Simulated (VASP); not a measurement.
# Ba8CO10 in VASP: a series of runs

Runs on Ba8CO10. Level: PBE. Tasks: single point.

All numbers are computed with VASP 6.6.1; they aren't measurements. Logs are shortened: lines on timing, memory, paths and dates and some standing lists are left out, and cuts for length are marked.

### 1 The structure

The cell holds a slab with vacuum, 19 atoms: a = 7.773 Å, b = 5.496 Å, c = 16.829 Å, α = 90.00°, β = 90.00°, γ = 90.00°.

### 2 Single point, PBE

The input, INCAR:

```
SYSTEM = Ba8CO10
ALGO = Fast ; EDIFF = 1E-6
ENCUT = 520 ; GGA = PE
ISIF = 2 ; ISMEAR = -1
LASPH = .TRUE. ; LCHARG = .FALSE.
LREAL = Auto ; LWAVE = .FALSE.
NBANDS = 87 ; NELM = 80
PREC = Accurate ; SIGMA = 0.05
```

The input, KPOINTS:

```
k-points
0
G
  2 2 1
  0 0 0
```

The input, POSCAR:

```
Ba8CO10
1.0
    7.7725180000      0.0000000000      0.0000000000
    0.0000000000      5.4960000000      0.0000000000
    0.0000000000      0.0000000000     16.8293880000
Ba O C
8 10 1
Direct
    0.0000000000      0.0000000000      0.0594198672
    0.7571548885      0.5012918486      0.1586451034
    0.2504722408      0.5028566230      0.1597206030
    0.5000052750      0.0000000000      0.0594198672
    0.4880915039      0.0046761281      0.3039623307
    0.2481049256      0.4877365357      0.4122075027
    0.7564729988      0.5015283843      0.4141802423
   -0.0222321775     -0.0130822416      0.2888756264
    0.2560302852      0.0023471616      0.1421620323
    0.5000052750      0.5000000000      0.0594198672
    0.0000000000      0.5000000000      0.0594198672
    0.7680522580     -0.0296943231      0.1665954817
    0.7202041861      0.0358624454      0.3851833471
   -0.0116821859      0.4897743814      0.3119602448
    0.4698348720      0.5062954876      0.3032433503
    0.2058148981     -0.0017649199      0.4138356071
    0.0331038153      0.2198144105      0.4976235618
    0.0401414316     -0.2070050946      0.5041419213
    0.0888000517      0.0073871907      0.4814435320
```

Potentials or basis: VASP PAW PBE potentials, release 64 (Ba_sv, O, C).

Command:

```bash
$ cat potpaw_PBE.64/Ba_sv/POTCAR potpaw_PBE.64/O/POTCAR potpaw_PBE.64/C/POTCAR > POTCAR
$ mpirun -np 1 vasp_std > vasp.out
```

OUTCAR:

```text
SYSTEM = Ba8CO10
   EDIFF = 1E-6
   ENCUT = 520
   GGA = PE
   ISIF = 2
   ISMEAR = -1
   LASPH = .TRUE.
   LREAL = Auto
   NELM = 80
   PREC = Accurate

 ion  position               nearest neighbor table
   1  0.000  0.000  0.059-   9 2.43  12 2.56  11 2.75  11 2.75   2 3.72   2 3.73   3 3.76   3 3.78
                             8 3.87   4 3.89   4 3.89
   2  0.757  0.501  0.159-  11 2.52  12 2.58  10 2.60  12 2.92  14 3.14  15 3.30   1 3.72   1 3.73
                             4 3.78   4 3.79   3 3.83   8 3.86   3 3.94   8 3.97   5 4.22   5 4.24
   3  0.250  0.503  0.160-  10 2.57  11 2.58   9 2.76   9 2.77  15 2.96  14 3.27   4 3.75   1 3.76
                             4 3.77   1 3.78   2 3.83   2 3.94   8 4.04   5 4.10   5 4.11   8 4.15
   4  0.500  0.000  0.059-   9 2.35  10 2.75  10 2.75  12 2.76   3 3.75   3 3.77   2 3.78   2 3.79
                             1 3.89   1 3.89   5 4.12
   5  0.488  0.005  0.304-  13 2.27  15 2.74  15 2.76  16 2.87  12 3.18   9 3.27   6 3.72   8 3.82
                             6 3.86   7 3.90   7 3.93   8 3.98   3 4.10   3 4.11   4 4.12   2 4.22
   6  0.248  0.488  0.412-  15 2.52  14 2.63  17 2.65  16 2.71  18 2.80  16 2.83  19 3.14  19 3.32
                             5 3.72   7 3.82   5 3.86   7 3.95   8 4.03   8 4.04   3 4.25
   7  0.756  0.502  0.414-  14 2.49  13 2.62  15 2.91  13 2.99  17 3.00  18 3.12   8 3.81   6 3.82
                             5 3.90   8 3.92   5 3.93   6 3.95   2 4.30
   8  0.978  0.987  0.289-  13 2.59  12 2.63  16 2.75  14 2.76  14 2.79   9 3.28  19 3.36   7 3.81
                             5 3.82   2 3.86   1 3.87   7 3.92   2 3.97   5 3.98   6 4.03   3 4.04
   9  0.256  0.002  0.142-   4 2.35   1 2.43   3 2.76   3 2.77   5 3.27   8 3.28
  10  0.500  0.500  0.059-   3 2.57   2 2.60   4 2.75   4 2.75
  11  0.000  0.500  0.059-   2 2.52   3 2.58   1 2.75   1 2.75
  12  0.768  0.970  0.167-   1 2.56   2 2.58   8 2.63   4 2.76   2 2.92   5 3.18
  13  0.720  0.036  0.385-   5 2.27   8 2.59   7 2.62   7 2.99
  14  0.988  0.490  0.312-   7 2.49   6 2.63   8 2.76   8 2.79   2 3.14   3 3.27
  15  0.470  0.506  0.303-   6 2.52   5 2.74   5 2.76   7 2.91   3 2.96   2 3.30
  16  0.206  0.998  0.414-  19 1.46   6 2.71   8 2.75   6 2.83   5 2.87
  17  0.033  0.220  0.498-  19 1.27   6 2.65   7 3.00
  18  0.040  0.793  0.504-  19 1.30   6 2.80   7 3.12
  19  0.089  0.007  0.481-  17 1.27  18 1.30  16 1.46   6 3.14   6 3.32   8 3.36

  LATTYP: Found a simple orthorhombic cell.
 ALAT       =     5.4960000000
 B/A-ratio  =     1.4142136099
 C/A-ratio  =     3.0621157205

  Lattice vectors:

 A1 = (   0.0000000000,  -5.4960000000,   0.0000000000)
 A2 = (   7.7725180000,   0.0000000000,   0.0000000000)
 A3 = (   0.0000000000,   0.0000000000,  16.8293880000)

Analysis of symmetry for initial positions (statically):
=====================================================================
 Subroutine PRICEL returns:
 Original cell was already a primitive cell.

 Routine SETGRP: Setting up the symmetry group for a
 simple orthorhombic supercell.

 Subroutine GETGRP returns: Found  1 space group operations
 (whereof  1 operations were pure point group operations)
 out of a pool of  8 trial point group operations.

The static configuration has the point symmetry C_1 .

Analysis of symmetry for dynamics (positions and initial velocities):
=====================================================================
 Subroutine PRICEL returns:
 Original cell was already a primitive cell.

 Routine SETGRP: Setting up the symmetry group for a
 simple orthorhombic supercell.

 Subroutine GETGRP returns: Found  1 space group operations
 (whereof  1 operations were pure point group operations)
 out of a pool of  8 trial point group operations.

The dynamic configuration has the point symmetry C_1 .

 Subroutine INISYM returns: Found  1 space group operations
 (whereof  1 operations are pure point group operations),
 and found     1 'primitive' translations

----------------------------------------------------------------------------------------

                                     Primitive cell

  volume of cell :     718.9137

  direct lattice vectors                    reciprocal lattice vectors
     7.772518000  0.000000000  0.000000000     0.128658435  0.000000000  0.000000000
     0.000000000  5.496000000  0.000000000     0.000000000  0.181950509  0.000000000
     0.000000000  0.000000000 16.829388000     0.000000000  0.000000000  0.059419867

  length of vectors
     7.772518000  5.496000000 16.829388000     0.128658435  0.181950509  0.059419867

  position of ions in fractional coordinates (direct lattice)
[... 44 lines left out ...]
 KPOINTS: k-points

Automatic generation of k-mesh.
 Grid dimensions read from file:
 generate k-points for:    2    2    1

 Generating k-lattice:

  Cartesian coordinates                     Fractional coordinates (reciprocal lattice)
     0.064329217  0.000000000  0.000000000     0.500000000  0.000000000  0.000000000
     0.000000000  0.090975255  0.000000000     0.000000000  0.500000000  0.000000000
     0.000000000  0.000000000  0.059419867     0.000000000  0.000000000  1.000000000

  Length of vectors
     0.064329217  0.090975255  0.059419867

  Shift w.r.t. Gamma in fractional coordinates (k-lattice)
     0.000000000  0.000000000  0.000000000

 Subroutine IBZKPT returns following result:
 ===========================================

 Found      4 irreducible k-points:

 Following reciprocal coordinates:
            Coordinates               Weight
  0.000000  0.000000  0.000000      1.000000
  0.500000  0.000000  0.000000      1.000000
  0.000000  0.500000  0.000000      1.000000
  0.500000  0.500000  0.000000      1.000000
   k-points           NKPTS =      4   k-points in BZ     NKDIM =      4   number of bands    NBANDS=     87
   number of dos      NEDOS =    301   number of ions     NIONS =     19
   total plane-waves  NPLWV = 317520
   dimension x,y,z NGX =    60 NGY =   42 NGZ =  126
   dimension x,y,z NGXF=   120 NGYF=   84 NGZF=  252
   ions per type =               8  10   1
   NGX,Y,Z   is equivalent  to a cutoff of  12.83, 12.70, 12.45 a.u.
   NGXF,Y,Z  is equivalent  to a cutoff of  25.67, 25.41, 24.89 a.u.
 SYSTEM =  Ba8CO10
   PREC   = accura    normal or accurate (medium, high low for compatibility)
   ISTART =      0    job   : 0-new  1-cont  2-samecut
   ICHARG =      2    charge: 1-file 2-atom 10-const
   ISPIN  =      1    spin polarized calculation?
   LNONCOLLINEAR =      F non collinear calculations
   LSORBIT =      F    spin-orbit coupling
   LASPH  =      T    aspherical Exc in radial PAW
   ENCUT  =  520.0 eV  38.22 Ry    6.18 a.u.  14.45 10.22 31.29*2*pi/ulx,y,z
   NELM   =     80;   NELMIN=  2; NELMDL= -5     # of ELM steps
   EDIFF  = 0.1E-05   stopping-criterion for ELM
   LREAL  =      T    real-space projection
   EDIFFG = 0.1E-04   stopping-criterion for IOM
   NSW    =      0    number of steps for IOM
   IBRION =     -1    ionic relax: 0-MD 1-quasi-New 2-CG
   NFREE  =      0    steps in history (QN), initial steepest desc. (CG)
   ISIF   =      2    stress and relaxation
   ISYM   =      2    0-nonsym 1-usesym 2-fastsym
   POTIM  = 0.5000    time-step for ionic-motion
   TEBEG  =    0.0;   TEEND  =   0.0 temperature during run
   PSTRESS=    0.0 pullay stress
   NELECT =     144.0000    total number of electrons
   NUPDOWN=      -1.0000    fix difference up-down
   EMIN   =  10.00;   EMAX   =-10.00  energy-range for DOS
   EFERMI =   0.00;   METHOD = LEGACY
   ISMEAR =    -1;   SIGMA  =   0.05  broadening in eV -4-tet -1-fermi 0-gaus
   EFERMI_NEDOS =   21; number of points for ismear=-14 and -15
   IALGO  =     68    algorithm
   IMIX   =      4    mixing-type and parameters
     AMIX     =   0.40;   BMIX     =  1.00
     AMIX_MAG =   1.60;   BMIX_MAG =  1.00
  volume/ion in A,a.u.               =      37.84       255.34
  Fermi-wavevector in a.u.,A,eV,Ry     =   0.957863  1.810099 12.483366  0.917502
  Thomas-Fermi vector in A             =   2.086919
   LORBIT       =      0    0 simple, 1 ext, 2 COOP (PROOUT), +10 PAW based schemes
   GGA     = PE    functional components
   LHFCALC =     F    Hartree Fock is set to
   AEXX    =    0.0000 exact exchange contribution
   IVDW    =     0    specifies the selected vdW correction
   LEPSILON=     F    determine dielectric tensor
   LRPA    =     F    only Hartree local field effects (RPA)
 non-spin polarized calculation
 RMM-DIIS sequential band-by-band and
  energy-cutoff  :      520.00
  volume of cell :      718.91
 maximum number of plane-waves:     19388
 NGX is ok and might be reduce to    60
   NGX = 29   NGY = 21   NGZ = 63

 number of electron     143.9999997 magnetization

 Free energy of the ion-electron system (eV)
  ---------------------------------------------------
  ext. energy  EPLUGINS =         0.00000000
  ---------------------------------------------------
  free energy    TOTEN  =      -115.06830790 eV

  energy without entropy =     -115.06830790  energy(sigma->0) =     -115.06830790

 E-fermi :   0.3363     XC(G=0):  -5.6891

 val. band max:       -0.8017535776   @ k =   0.0000   0.0000   0.0000
 cond. band min:       1.4120361432   @ k =   0.0000   0.0000   0.0000
 fundamental gap:      2.2137897208
 Fermi energy:         0.3362711110

 k-point     1 :       0.0000    0.0000    0.0000
  band No.  band energies     occupation
      1     -27.4566      2.00000
      2     -27.3141      2.00000
      3     -27.2107      2.00000
      4     -27.0724      2.00000
      5     -26.9764      2.00000
      6     -26.8458      2.00000
[... 337 lines left out ...]
     83       3.6121      0.00000
     84       3.7198      0.00000
 [bands above 84 left out]

------------------------ aborting loop because EDIFF is reached ----------------------------------------

  FORCE on cell =-STRESS in cart. coord.  units (eV):
  Direction    XX          YY          ZZ          XY          YZ          ZX
  --------------------------------------------------------------------------------------
  -------------------------------------------------------------------------------------
  Total       12.6218923     -1.2454976      1.1100102      1.1480901     -0.5974488      1.2021536
  in kB       28.1292575     -2.7757267      2.4737782      2.5586434     -1.3314796      2.6791298
  external PRESSURE =       9.2757697 kB  Pullay stress =       0.0000000 kB

 VOLUME and BASIS-vectors are now :
 -----------------------------------------------------------------------------
  energy-cutoff  :      520.00
  volume of cell :      718.91
      direct lattice vectors                 reciprocal lattice vectors
     7.772518000  0.000000000  0.000000000     0.128658435  0.000000000  0.000000000
     0.000000000  5.496000000  0.000000000     0.000000000  0.181950509  0.000000000
     0.000000000  0.000000000 16.829388000     0.000000000  0.000000000  0.059419867

 POSITION                                       TOTAL-FORCE (eV/Angst)
 -----------------------------------------------------------------------------------
      0.00000      0.00000      1.00000        -0.307400     -0.013133     -1.534232
      5.88500      2.75510      2.66990        -0.602166     -0.417235      0.110283
      1.94680      2.76370      2.68800         0.355630     -0.064183      0.217598
      3.88630      0.00000      1.00000         0.869901     -0.028301     -1.230885
      3.79370      0.02570      5.11550        -0.887028     -0.135212     -0.875167
      1.92840      2.68060      6.93720        -0.535866      0.571998      0.545403
[... 11 lines left out ...]
      0.31200      4.35830      8.48440         0.328565      1.664967      0.244608
      0.69020      0.04060      8.10240        -0.254088     -1.297070     -2.444824
 -----------------------------------------------------------------------------------
    total drift:                               -0.010093      0.006240     -0.003648

  FREE ENERGIE OF THE ION-ELECTRON SYSTEM (eV)
  ---------------------------------------------------
  free  energy   TOTEN  =      -115.0683079027 eV

  energy  without entropy=     -115.0683079022  energy(sigma->0) =     -115.06830790
```

Wall time 11 min (1 thread of Intel Xeon Platinum 8375C at 2.90GHz (Ice Lake), shared host); peak memory 0.72 GiB.

What came out:

| Property | Result |
| --- | --- |
| Free energy | -115.0683 eV |
| Largest force | 2.779 eV/Å |
| Band gap on the k mesh | 2.21 eV, direct |

Forces in eV/Å, atoms in the order of the input:
```
Ba  -0.307 -0.013 -1.534
Ba  -0.602 -0.417  0.110
Ba   0.356 -0.064  0.218
Ba   0.870 -0.028 -1.231
Ba  -0.887 -0.135 -0.875
Ba  -0.536  0.572  0.545
Ba   0.297 -0.112  0.582
Ba  -0.011  0.292  0.425
O   -0.391  0.008  0.782
O    0.071 -0.013  0.971
O   -0.028  0.007  0.825
O   -0.314  0.505 -0.148
O    0.866 -0.230 -0.019
O    0.217  0.120 -0.253
O    0.346 -0.001 -0.096
O   -0.160  0.114  1.116
O    0.140 -0.973  0.782
O    0.329  1.665  0.245
C   -0.254 -1.297 -2.445
```

Levels at points of the mesh, in eV from the valence-band top:
```tsv
k point	band 69	band 70	band 71	band 72	band 73	band 74	band 75	band 76
(0.00, 0.00, 0.00)	-0.26	-0.13	-0.09	0.00	2.21	2.40	2.56	2.64
(0.50, 0.00, 0.00)	-0.22	-0.17	-0.09	-0.02	2.59	2.67	2.96	3.01
(0.00, 0.50, 0.00)	-0.57	-0.47	-0.41	-0.25	2.93	3.24	3.36	3.69
(0.50, 0.50, 0.00)	-0.62	-0.55	-0.36	-0.30	3.34	3.46	3.47	3.52
```

Caveat: the k mesh is coarse (spacing up to 0.57 Å⁻¹), so the values aren't converged; spin-orbit coupling is left out, which moves the levels of the heavy elements.

### 3 Single point, PBE

The input, INCAR:

```
SYSTEM = Ba8CO10
ALGO = Fast
EDIFF = 1E-7
ENCUT = 520
GGA = PE
ISIF = 2
ISMEAR = -1
LASPH = .TRUE.
LCHARG = .FALSE.
LREAL = Auto
LWAVE = .FALSE.
NBANDS = 87
NELM = 60
PREC = Accurate
SIGMA = 0.05
```

KPOINTS is that of step 2.

The input, POSCAR:

```
Ba8CO10
1.0
    7.7725180000      0.0000000000      0.0000000000
    0.0000000000      5.4960000000      0.0000000000
    0.0000000000      0.0000000000     16.8293880000
Ba O C
8 10 1
Direct
    0.0000000000      0.0000000000      0.0594198672
    0.7638451272      0.4957605531      0.1547352762
    0.2604561353      0.5070960699      0.1606178430
    0.5000052750      0.0000000000      0.0594198672
    0.4816071188     -0.0102074236      0.3072779592
    0.2441808433      0.4795669578      0.4121243149
    0.7613362877      0.5030385735      0.4188922378
   -0.0312382680     -0.0063500728      0.2931597988
    0.2465352927     -0.0020560408      0.1494469080
    0.5000052750      0.5000000000      0.0594198672
    0.0000000000      0.5000000000      0.0594198672
    0.7735459731     -0.0069687045      0.1633927508
    0.7286313136      0.0157569141      0.3839355299
   -0.0052106666      0.4802037846      0.3121028525
    0.4940998528      0.5105531295      0.3091199751
    0.2100348947     -0.0025291121      0.4126590937
    0.0378127140      0.2083515284      0.4968629875
    0.0413250892     -0.2162299854      0.4964351645
    0.0907170623     -0.0002365357      0.4727266375
```

Potentials or basis: VASP PAW PBE potentials, release 64 (Ba_sv, O, C).

Command:

```bash
$ cat potpaw_PBE.64/Ba_sv/POTCAR potpaw_PBE.64/O/POTCAR potpaw_PBE.64/C/POTCAR > POTCAR
$ mpirun -np 1 vasp_std > vasp.out
```

Wall time 13 min (1 thread of Intel Xeon Platinum 8375C at 2.90GHz (Ice Lake), shared host); peak memory 0.73 GiB.

Results (log left out):

| Quantity | Value |
| --- | --- |
| Free energy | -115.3636 eV |
| Largest force | 1.615 eV/Å |
| Band gap on the k mesh | 2.19 eV, direct |

Forces on the atoms (eV/Å):
```
Ba   0.112  0.000 -1.410
Ba  -0.669  0.012  0.675
Ba  -0.170 -0.265  0.358
Ba   0.323  0.017 -0.685
Ba  -0.391  0.163 -0.737
Ba  -0.063  0.772  0.214
Ba   0.166 -0.183  0.137
Ba   0.289 -0.002 -0.486
O    0.353  0.085  0.130
O    0.136 -0.008  0.749
O    0.330  0.021  0.642
O   -0.659  0.048 -0.199
O    0.079 -0.074  0.326
O    0.245  0.186 -0.084
O   -0.009 -0.106  0.012
O    0.179 -0.053  0.232
O   -0.061 -1.022  0.195
O    0.090  1.608 -0.118
C   -0.280 -1.199  0.049
```

Levels at points of the mesh, in eV from the valence-band top:
```
           k point  band 68  band 69  band 70  band 71  band 72  band 73  band 74  band 75  band 76  band 77
(0.00, 0.00, 0.00)    -0.23    -0.19    -0.10    -0.06     0.00     2.19     2.55     2.66     2.73     3.13
(0.50, 0.00, 0.00)    -0.26    -0.16    -0.13    -0.08    -0.03     2.70     2.74     2.89     2.97     3.05
(0.00, 0.50, 0.00)    -0.68    -0.54    -0.49    -0.38    -0.19     2.88     3.35     3.42     3.74     3.82
(0.50, 0.50, 0.00)    -0.70    -0.59    -0.48    -0.40    -0.25     3.30     3.43     3.50     3.57     3.67
```

Caveat: the k mesh is coarse (spacing up to 0.57 Å⁻¹), so the values aren't converged; spin-orbit coupling is left out, which moves the levels of the heavy elements.
